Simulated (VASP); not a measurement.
# SiH4 on the (0 0 1) face of PtSe2

Wanted: the adsorption energy and geometry of SiH4 on the (0 0 1) face of PtSe2. The molecule starts over a top site, tilted. The start is a cell from a database of measured crystal structures.

Calculated with VASP 6.6.1; RPBE; plane waves and PAW (Se, Pt), in the first sound run; inputs show where later runs differ.

The database entry behind the starting cell has ideal inner coordinates that were not refined, so it need not match the best structure at ambient conditions.

## Step 1: Set-up

The cell holds 12 atoms: 8 Se and 4 Pt. Cell: a = 7.448 Å, b = 7.448 Å, c = 22.873 Å, α = 90.0°, β = 90.0°, γ = 120.0°. It derives from PtSe2. the (0 0 1) slab of PtSe2, cut from the database cell. Vacuum lies along c.

Coordinates:

```xyz
12
Lattice="7.4480 0.0000 0.0000 -3.7240 6.4502 0.0000 0.0000 0.0000 22.8732" Properties=species:S:1:pos:R:3
Se    1.8620    1.0750    7.9400
Se    0.0000    4.3001    7.9400
Se    5.5860    1.0750    7.9400
Se    3.7240    4.3001    7.9400
Se    0.0000    2.1501   10.4710
Se   -1.8620    5.3751   10.4710
Se    3.7240    2.1501   10.4710
Se    1.8620    5.3751   10.4710
Pt    0.0000    0.0000    9.2055
Pt   -1.8620    3.2251    9.2055
Pt    3.7240    0.0000    9.2055
Pt    1.8620    3.2251    9.2055
```

## Step 2: Surface relaxation

The free atoms relax, while those held by selective dynamics keep their cut positions.

File INCAR:

```
SYSTEM = PtSe2
PREC = Normal
ENCUT = 300
EDIFF = 1E-05
NELM = 120
ISMEAR = 0
SIGMA = 0.05
LREAL = Auto
ALGO = Fast
GGA = RP
NBANDS = 56
LASPH = .TRUE.
LORBIT = 11
LWAVE = .FALSE.
LCHARG = .FALSE.
NCORE = 4
IBRION = 2
NSW = 40
ISIF = 2
EDIFFG = -0.03
POTIM = 0.4
MAXMIX = 40
IDIPOL = 3
LDIPOL = .TRUE.
DIPOL = 0.5 0.5 0.402
```

File POSCAR:

```
PtSe2
1.0
    7.4480012092      0.0000000000      0.0000000000
   -3.7240006046      6.4501582546      0.0000000000
    0.0000000000      0.0000000000     22.8732000000
Se Pt
8 4
Selective dynamics
Direct
    0.3333333300      0.1666666700      0.3471311400  F F F
    0.3333333300      0.6666666700      0.3471311400  F F F
    0.8333333300      0.1666666700      0.3471311400  F F F
    0.8333333300      0.6666666700      0.3471311400  F F F
    0.1666666700      0.3333333300      0.4577846600  T T T
    0.1666666700      0.8333333300      0.4577846600  T T T
    0.6666666700      0.3333333300      0.4577846600  T T T
    0.6666666700      0.8333333300      0.4577846600  T T T
    0.0000000000      0.0000000000      0.4024579000  T T T
    0.0000000000      0.5000000000      0.4024579000  T T T
    0.5000000000      0.0000000000      0.4024579000  T T T
    0.5000000000      0.5000000000      0.4024579000  T T T
```

File KPOINTS:

```
Automatic mesh
0
Gamma
3 3 1
0 0 0
```

PAW data sets: Se and Pt (PBE family, release 64).

Launch:

```sh
$ mpirun -np 4 vasp_std
```

Log:

```text
[banner, memory and clock lines left out]
running    4 mpi-ranks, on    1 nodes
 distrk:  each k-point on    4 cores,    1 groups
 distr:  one band on    4 cores,    1 groups

 POSCAR found type information on POSCAR SePt
 POSCAR found :  2 types and      12 ions
|                                                                             |
|               ----> ADVICE to this user running VASP <----                  |
|                                                                             |
|     You enforced a specific xc type in the INCAR file but a different       |
|     [... a line on the potential file left out ...]
|     I HOPE YOU KNOW WHAT YOU ARE DOING!                                     |
|                                                                             |

 LDA part: xc-table for (Slater+PW92), standard interpolation
 POSCAR, INCAR and KPOINTS ok, starting setup
 FFT: planning ... GRIDC
 FFT: planning ... GRID_SOFT
 FFT: planning ... GRID
 WAVECAR not read
 entering main loop
       N       E                     dE             d eps       ncg     rms          rms(c)
DAV:   1     0.609852925967E+03    0.60985E+03   -0.22364E+04   352   0.753E+02
DAV:   2     0.355336659697E+02   -0.57432E+03   -0.54646E+03   504   0.184E+02
DAV:   3    -0.527585702027E+02   -0.88292E+02   -0.87298E+02   400   0.806E+01
DAV:   4    -0.552035689793E+02   -0.24450E+01   -0.23818E+01   432   0.147E+01
DAV:   5    -0.552580510907E+02   -0.54482E-01   -0.54389E-01   440   0.216E+00    0.256E+01
RMM:   6    -0.527341542829E+02    0.25239E+01   -0.17531E+01   336   0.139E+01    0.140E+01
RMM:   7    -0.522781895448E+02    0.45596E+00   -0.24914E+00   336   0.605E+00    0.642E+00
RMM:   8    -0.521691752648E+02    0.10901E+00   -0.21452E-01   337   0.196E+00    0.955E-01
RMM:   9    -0.521678399055E+02    0.13354E-02   -0.12151E-01   338   0.120E+00    0.348E-01
RMM:  10    -0.521691540514E+02   -0.13141E-02   -0.16761E-02   367   0.369E-01    0.348E-01
RMM:  11    -0.521692569388E+02   -0.10289E-03   -0.28643E-03   393   0.145E-01    0.376E-01
RMM:  12    -0.521694902365E+02   -0.23330E-03   -0.22758E-03   336   0.176E-01    0.662E-01
RMM:  13    -0.521689199199E+02    0.57032E-03   -0.22006E-03   336   0.127E-01    0.601E-01
RMM:  14    -0.521690352421E+02   -0.11532E-03   -0.61965E-04   342   0.685E-02    0.665E-01
RMM:  15    -0.521691408304E+02   -0.10559E-03   -0.38598E-04   334   0.654E-02    0.608E-01
RMM:  16    -0.521692434583E+02   -0.10263E-03   -0.50833E-04   337   0.837E-02    0.425E-01
RMM:  17    -0.521693016342E+02   -0.58176E-04   -0.19862E-04   336   0.495E-02    0.305E-01
RMM:  18    -0.521692859128E+02    0.15721E-04   -0.40158E-05   270   0.199E-02    0.254E-01
RMM:  19    -0.521692194693E+02    0.66443E-04   -0.57622E-05   288   0.223E-02    0.179E-01
RMM:  20    -0.521692221367E+02   -0.26674E-05   -0.28470E-04   377   0.448E-02    0.108E-01
RMM:  21    -0.521692051680E+02    0.16969E-04   -0.23289E-05   218   0.177E-02    0.811E-02
RMM:  22    -0.521692470474E+02   -0.41879E-04   -0.26805E-05   218   0.152E-02    0.793E-02
RMM:  23    -0.521692903526E+02   -0.43305E-04   -0.22990E-05   218   0.119E-02    0.993E-02
RMM:  24    -0.521692985823E+02   -0.82297E-05   -0.27842E-05   219   0.202E-02
   1 F= -.52169299E+02 E0= -.52169299E+02  d E =-.521693E+02
 curvature:   0.00 expect dE= 0.000E+00 dE for cont linesearch  0.000E+00
 trial: gam= 0.00000 g(F)=  0.107E+00 g(S)=  0.000E+00 ort = 0.000E+00 (trialstep = 0.100E+01)
 search vector abs. value=  0.107E+00
 bond charge predicted
       N       E                     dE             d eps       ncg     rms          rms(c)
DAV:   1    -0.522433720816E+02   -0.74082E-01   -0.34477E+00   352   0.574E+00    0.759E-01
RMM:   2    -0.522699179266E+02   -0.26546E-01   -0.20140E-01   337   0.155E+00    0.190E+00
RMM:   3    -0.522606165393E+02    0.93014E-02   -0.74094E-02   336   0.905E-01    0.213E+00
RMM:   4    -0.522592661503E+02    0.13504E-02   -0.84303E-03   345   0.319E-01    0.134E+00
RMM:   5    -0.522584885365E+02    0.77761E-03   -0.14147E-02   336   0.482E-01    0.342E-01
RMM:   6    -0.522579814323E+02    0.50710E-03   -0.34062E-03   336   0.178E-01    0.481E-01
RMM:   7    -0.522579220469E+02    0.59385E-04   -0.26123E-03   337   0.190E-01    0.176E-01
RMM:   8    -0.522578443854E+02    0.77661E-04   -0.23442E-04   336   0.613E-02    0.590E-02
RMM:   9    -0.522578959223E+02   -0.51537E-04   -0.10999E-04   325   0.325E-02    0.583E-02
RMM:  10    -0.522579479989E+02   -0.52077E-04   -0.41703E-05   275   0.240E-02    0.215E-02
RMM:  11    -0.522579736315E+02   -0.25633E-04   -0.51269E-06   203   0.788E-03    0.187E-02
RMM:  12    -0.522579786525E+02   -0.50210E-05   -0.18469E-06   175   0.514E-03
   2 F= -.52257979E+02 E0= -.52257979E+02  d E =-.886801E-01
[...]
3 F= -.52309370E+02 E0= -.52309370E+02  d E =-.140071E+00
[...]
4 F= -.52282293E+02 E0= -.52282293E+02  d E =-.112994E+00
[...]
5 F= -.52318974E+02 E0= -.52318974E+02  d E =-.149675E+00
[...]
6 F= -.52379208E+02 E0= -.52379208E+02  d E =-.602344E-01
[...]
7 F= -.52405300E+02 E0= -.52405300E+02  d E =-.863257E-01
 curvature:  -1.89 expect dE=-0.138E-02 dE for cont linesearch -0.718E-03
 ZBRENT: extrapolating
 opt :   2.3667  next Energy=   -52.406173 (dE=-0.872E-01)
 bond charge predicted
       N       E                     dE             d eps       ncg     rms          rms(c)
DAV:   1    -0.524040996731E+02    0.12006E-02   -0.11181E+00   336   0.330E+00    0.217E-01
RMM:   2    -0.524055266507E+02   -0.14270E-02   -0.14432E-02   336   0.540E-01    0.751E-02
RMM:   3    -0.524058239894E+02   -0.29734E-03   -0.28132E-03   337   0.229E-01    0.288E-02
RMM:   4    -0.524059379181E+02   -0.11393E-03   -0.97374E-04   423   0.108E-01    0.274E-02
RMM:   5    -0.524059360205E+02    0.18975E-05   -0.48922E-05   253   0.247E-02
   8 F= -.52405936E+02 E0= -.52405936E+02  d E =-.869621E-01
 curvature:  -2.30 expect dE=-0.653E-05 dE for cont linesearch -0.575E-05
 trial: gam= 0.00000 g(F)=  0.284E-05 g(S)=  0.000E+00 ort =-0.595E-03 (trialstep = 0.129E+01)
 search vector abs. value=  0.284E-05
 reached required accuracy - stopping structural energy minimisation
```

Wall time 46 s (4 MPI ranks of Intel Xeon 6975P-C (Granite Rapids), shared host); peak memory 0.7 GiB; 3 min of CPU time.

The logs omit lines about the potential files and the build; timing stands in the text.

Parts of OUTCAR (step 2):

```text
ion  position               nearest neighbor table
   1  0.333  0.167  0.347-   9 2.49  12 2.49  11 2.49
   2  0.333  0.667  0.347-  10 2.49  11 2.49  12 2.49
   3  0.833  0.167  0.347-  11 2.49  10 2.49   9 2.49
   4  0.833  0.667  0.347-  12 2.49   9 2.49  10 2.49
   5  0.167  0.333  0.458-  12 2.49   9 2.49  10 2.49
   6  0.167  0.833  0.458-  11 2.49  10 2.49   9 2.49
   7  0.667  0.333  0.458-  10 2.49  11 2.49  12 2.49
   8  0.667  0.833  0.458-   9 2.49  12 2.49  11 2.49
   9  0.000  0.000  0.402-   1 2.49   8 2.49   5 2.49   4 2.49   6 2.49   3 2.49
  10  0.000  0.500  0.402-   2 2.49   7 2.49   6 2.49   3 2.49   4 2.49   5 2.49
  11  0.500  0.000  0.402-   3 2.49   6 2.49   2 2.49   7 2.49   1 2.49   8 2.49
  12  0.500  0.500  0.402-   4 2.49   5 2.49   1 2.49   8 2.49   7 2.49   2 2.49

  LATTYP: Found a hexagonal cell.
 ALAT       =     7.4480012092
 C/A-ratio  =     3.0710521330

 Subroutine GETGRP returns: Found 12 space group operations
 (whereof  6 operations were pure point group operations)

The static configuration has the point symmetry C_3v.
 The point group associated with its full space group is D_3d.

 Found      3 irreducible k-points:

   k-points           NKPTS =      3   k-points in BZ     NKDIM =      3   number of bands    NBANDS=     56

   dimension x,y,z NGX =    32 NGY =   32 NGZ =   98
   dimension x,y,z NGXF=    64 NGYF=   64 NGZF=  196

   ENCUT  =  300.0 eV  22.05 Ry    4.70 a.u.  10.52 10.52 32.30*2*pi/ulx,y,z

   NELECT =      88.0000    total number of electrons

 k-points in reciprocal lattice and weights: Automatic mesh
   0.00000000  0.00000000  0.00000000       0.111
   0.33333333  0.00000000  0.00000000       0.667
   0.33333333  0.33333333  0.00000000       0.222

 dipolmoment           0.000000      0.000000      0.000435 electrons x Angstroem

 average (electrostatic) potential at core
       1 -61.3272       2 -61.3272       3 -61.3272       4 -61.3272       5 -61.3266
       6 -61.3266       7 -61.3266       8 -61.3266       9 -77.2894      10 -77.2894
      11 -77.2894      12 -77.2894

 E-fermi :  -2.8425

 k-point     1 :       0.0000    0.0000    0.0000
  band No.  band energies     occupation
    ...
     40      -4.5696      2.00000
     41      -4.4337      2.00000
     42      -3.7675      2.00000
     43      -3.1236      2.00000
     44      -3.1236      2.00000
     45      -0.7668      0.00000
     46      -0.7668      0.00000
     47      -0.7668      0.00000
     48      -0.4946      0.00000
     49      -0.4946      0.00000
    ...

 k-point     2 :       0.3333    0.0000    0.0000
  band No.  band energies     occupation
    ...
     40      -3.7688      2.00000
     41      -3.7366      2.00000
     42      -3.4082      2.00000
     43      -3.3273      2.00000
     44      -3.1891      2.00000
     45      -1.5001      0.00000
     46      -1.3754      0.00000
     47      -1.3754      0.00000
     48      -1.3572      0.00000
     49      -0.8845      0.00000
    ...

 k-point     3 :       0.3333    0.3333    0.0000
  band No.  band energies     occupation
    ...
     40      -3.8189      2.00000
     41      -3.8189      2.00000
     42      -3.2248      2.00000
     43      -3.2248      2.00000
     44      -3.2248      2.00000
     45      -1.4018      0.00000
     46      -1.4018      0.00000
     47      -1.4018      0.00000
     48      -1.3663      0.00000
     49      -1.3632      0.00000
    ...

  Total        3.7312048      3.7312048     -0.2895623      0.0000000      0.0000000     -0.0000000
  in kB        5.4402973      5.4402973     -0.4221974      0.0000000      0.0000000     -0.0000000
  external PRESSURE =       3.4861324 kB  Pullay stress =       0.0000000 kB

  energy-cutoff  :      300.00
  volume of cell :     1098.85
      direct lattice vectors                 reciprocal lattice vectors
     7.448001209  0.000000000  0.000000000     0.134264210  0.077517478  0.000000000
    -3.724000605  6.450158255  0.000000000     0.000000000  0.155034956  0.000000000
     0.000000000  0.000000000 22.873200000     0.000000000  0.000000000  0.043719287

 POSITION                                       TOTAL-FORCE (eV/Angst)
 -----------------------------------------------------------------------------------
      1.86200      1.07503      7.94000        -0.000000      0.000000      0.005434
     -0.00000      4.30011      7.94000         0.000000     -0.000000      0.005434
      5.58600      1.07503      7.94000        -0.000000      0.000000      0.005434
      3.72400      4.30011      7.94000         0.000000     -0.000000      0.005434
      0.00000      2.15005     10.61529        -0.000000      0.000000     -0.001374
     -1.86200      5.37513     10.61529         0.000000     -0.000000     -0.001374
      3.72400      2.15005     10.61529        -0.000000      0.000000     -0.001374
      1.86200      5.37513     10.61529         0.000000     -0.000000     -0.001374
     -3.72400      6.45016      9.27686         0.000000     -0.000000     -0.004060
     -1.86200      3.22508      9.27686         0.000000     -0.000000     -0.004060
      3.72400      0.00000      9.27686         0.000000     -0.000000     -0.004060
      1.86200      3.22508      9.27686         0.000000     -0.000000     -0.004060
 -----------------------------------------------------------------------------------
    total drift:                               -0.000000      0.000002     -0.109633

  FREE ENERGIE OF THE ION-ELECTRON SYSTEM (eV)
  ---------------------------------------------------
  free  energy   TOTEN  =       -52.4059360205 eV

  energy  without entropy=      -52.4059360205  energy(sigma->0) =      -52.40593602

 reached required accuracy - stopping structural energy minimisation

 vacuum level on the upper side and lower side of the slab         2.349         2.333

 total charge
# of ion       s       p       d       tot
------------------------------------------
    1        1.475   2.247   0.054   3.776
    2        1.475   2.247   0.054   3.776
    3        1.475   2.247   0.054   3.776
    4        1.475   2.247   0.054   3.776
    5        1.476   2.247   0.054   3.776
    6        1.476   2.247   0.054   3.776
    7        1.476   2.247   0.054   3.776
    8        1.476   2.247   0.054   3.776
    9        0.670   0.681   7.972   9.323
   10        0.670   0.681   7.972   9.323
   11        0.670   0.681   7.972   9.323
   12        0.670   0.681   7.972   9.323
--------------------------------------------------
tot         14.483  20.698  32.316  67.497
```

The gap is read on the k-mesh alone, so it is an upper bound where the band edges lie off the mesh. The PAW data sets were made with PBE, which is usual practice but a small mismatch for other functionals. The run keeps the 6 symmetry operations of its start, so it cannot find a distortion of lower symmetry.

The steps of the relaxation:

```tsv
step	energy less that of the first step (eV)	largest force (eV/Å)
1	0.0000	0.8333
2	-0.0887	0.5076
3	-0.1401	0.5561
4	-0.1130	1.0426
5	-0.1497	0.7228
6	-0.2099	0.3599
7	-0.2360	0.0684
8	-0.2366	0.0041
```

The atoms that moved most (Å):

```tsv
atom	dx	dy	dz	length
Se8	0.000	0.000	0.144	0.144
Se7	0.000	0.000	0.144	0.144
Se6	0.000	0.000	0.144	0.144
Se5	0.000	0.000	0.144	0.144
Pt12	0.000	0.000	0.071	0.071
Pt11	0.000	0.000	0.071	0.071
Pt10	0.000	0.000	0.071	0.071
Pt9	0.000	0.000	0.071	0.071
```

Final coordinates:

```xyz
12
Lattice="7.4480 0.0000 0.0000 -3.7240 6.4502 0.0000 0.0000 0.0000 22.8732" Properties=species:S:1:pos:R:3
Se    1.8620    1.0750    7.9400
Se    0.0000    4.3001    7.9400
Se    5.5860    1.0750    7.9400
Se    3.7240    4.3001    7.9400
Se    0.0000    2.1501   10.6153
Se   -1.8620    5.3751   10.6153
Se    3.7240    2.1501   10.6153
Se    1.8620    5.3751   10.6153
Pt    0.0000    0.0000    9.2769
Pt   -1.8620    3.2251    9.2769
Pt    3.7240    0.0000    9.2769
Pt    1.8620    3.2251    9.2769
```

This step gave:

| Item | Value |
| --- | --- |
| electronic cycles | 90 |
| electrons | 88 |
| free energy (TOTEN) | -52.4059 eV |
| Fermi energy | -2.842 eV |
| metallic | no |
| dipole moment | 0, 0, 4.35e-4 e·Å |
| gap on the k-mesh | 1.624 eV |
| least direct gap on the k-mesh | 1.689 eV |

The run ended after 8 ionic steps, 0.237 eV below its first step, once the forces on the free atoms met EDIFFG = -0.03.

[end of part 1 of 6]

[Lines on the potential files, build, host, timing and source positions are cut from VASP's logs without a mark.]

[Logs are printed without paths, hosts, clocks, repeated set-up lines and the standing remarks that a program may print on its own settings, such as how far it seeks lower states.]

[Hosts, paths, dates, database ids (printed as entryN), source tags and the programs' standing remarks are cut or masked in the printed files.]

[Runs that stopped without an error message from VASP are left out.]

[In band tables of VASP the shares of atoms and orbitals are scaled to a sum of 1 inside the atoms' spheres.]
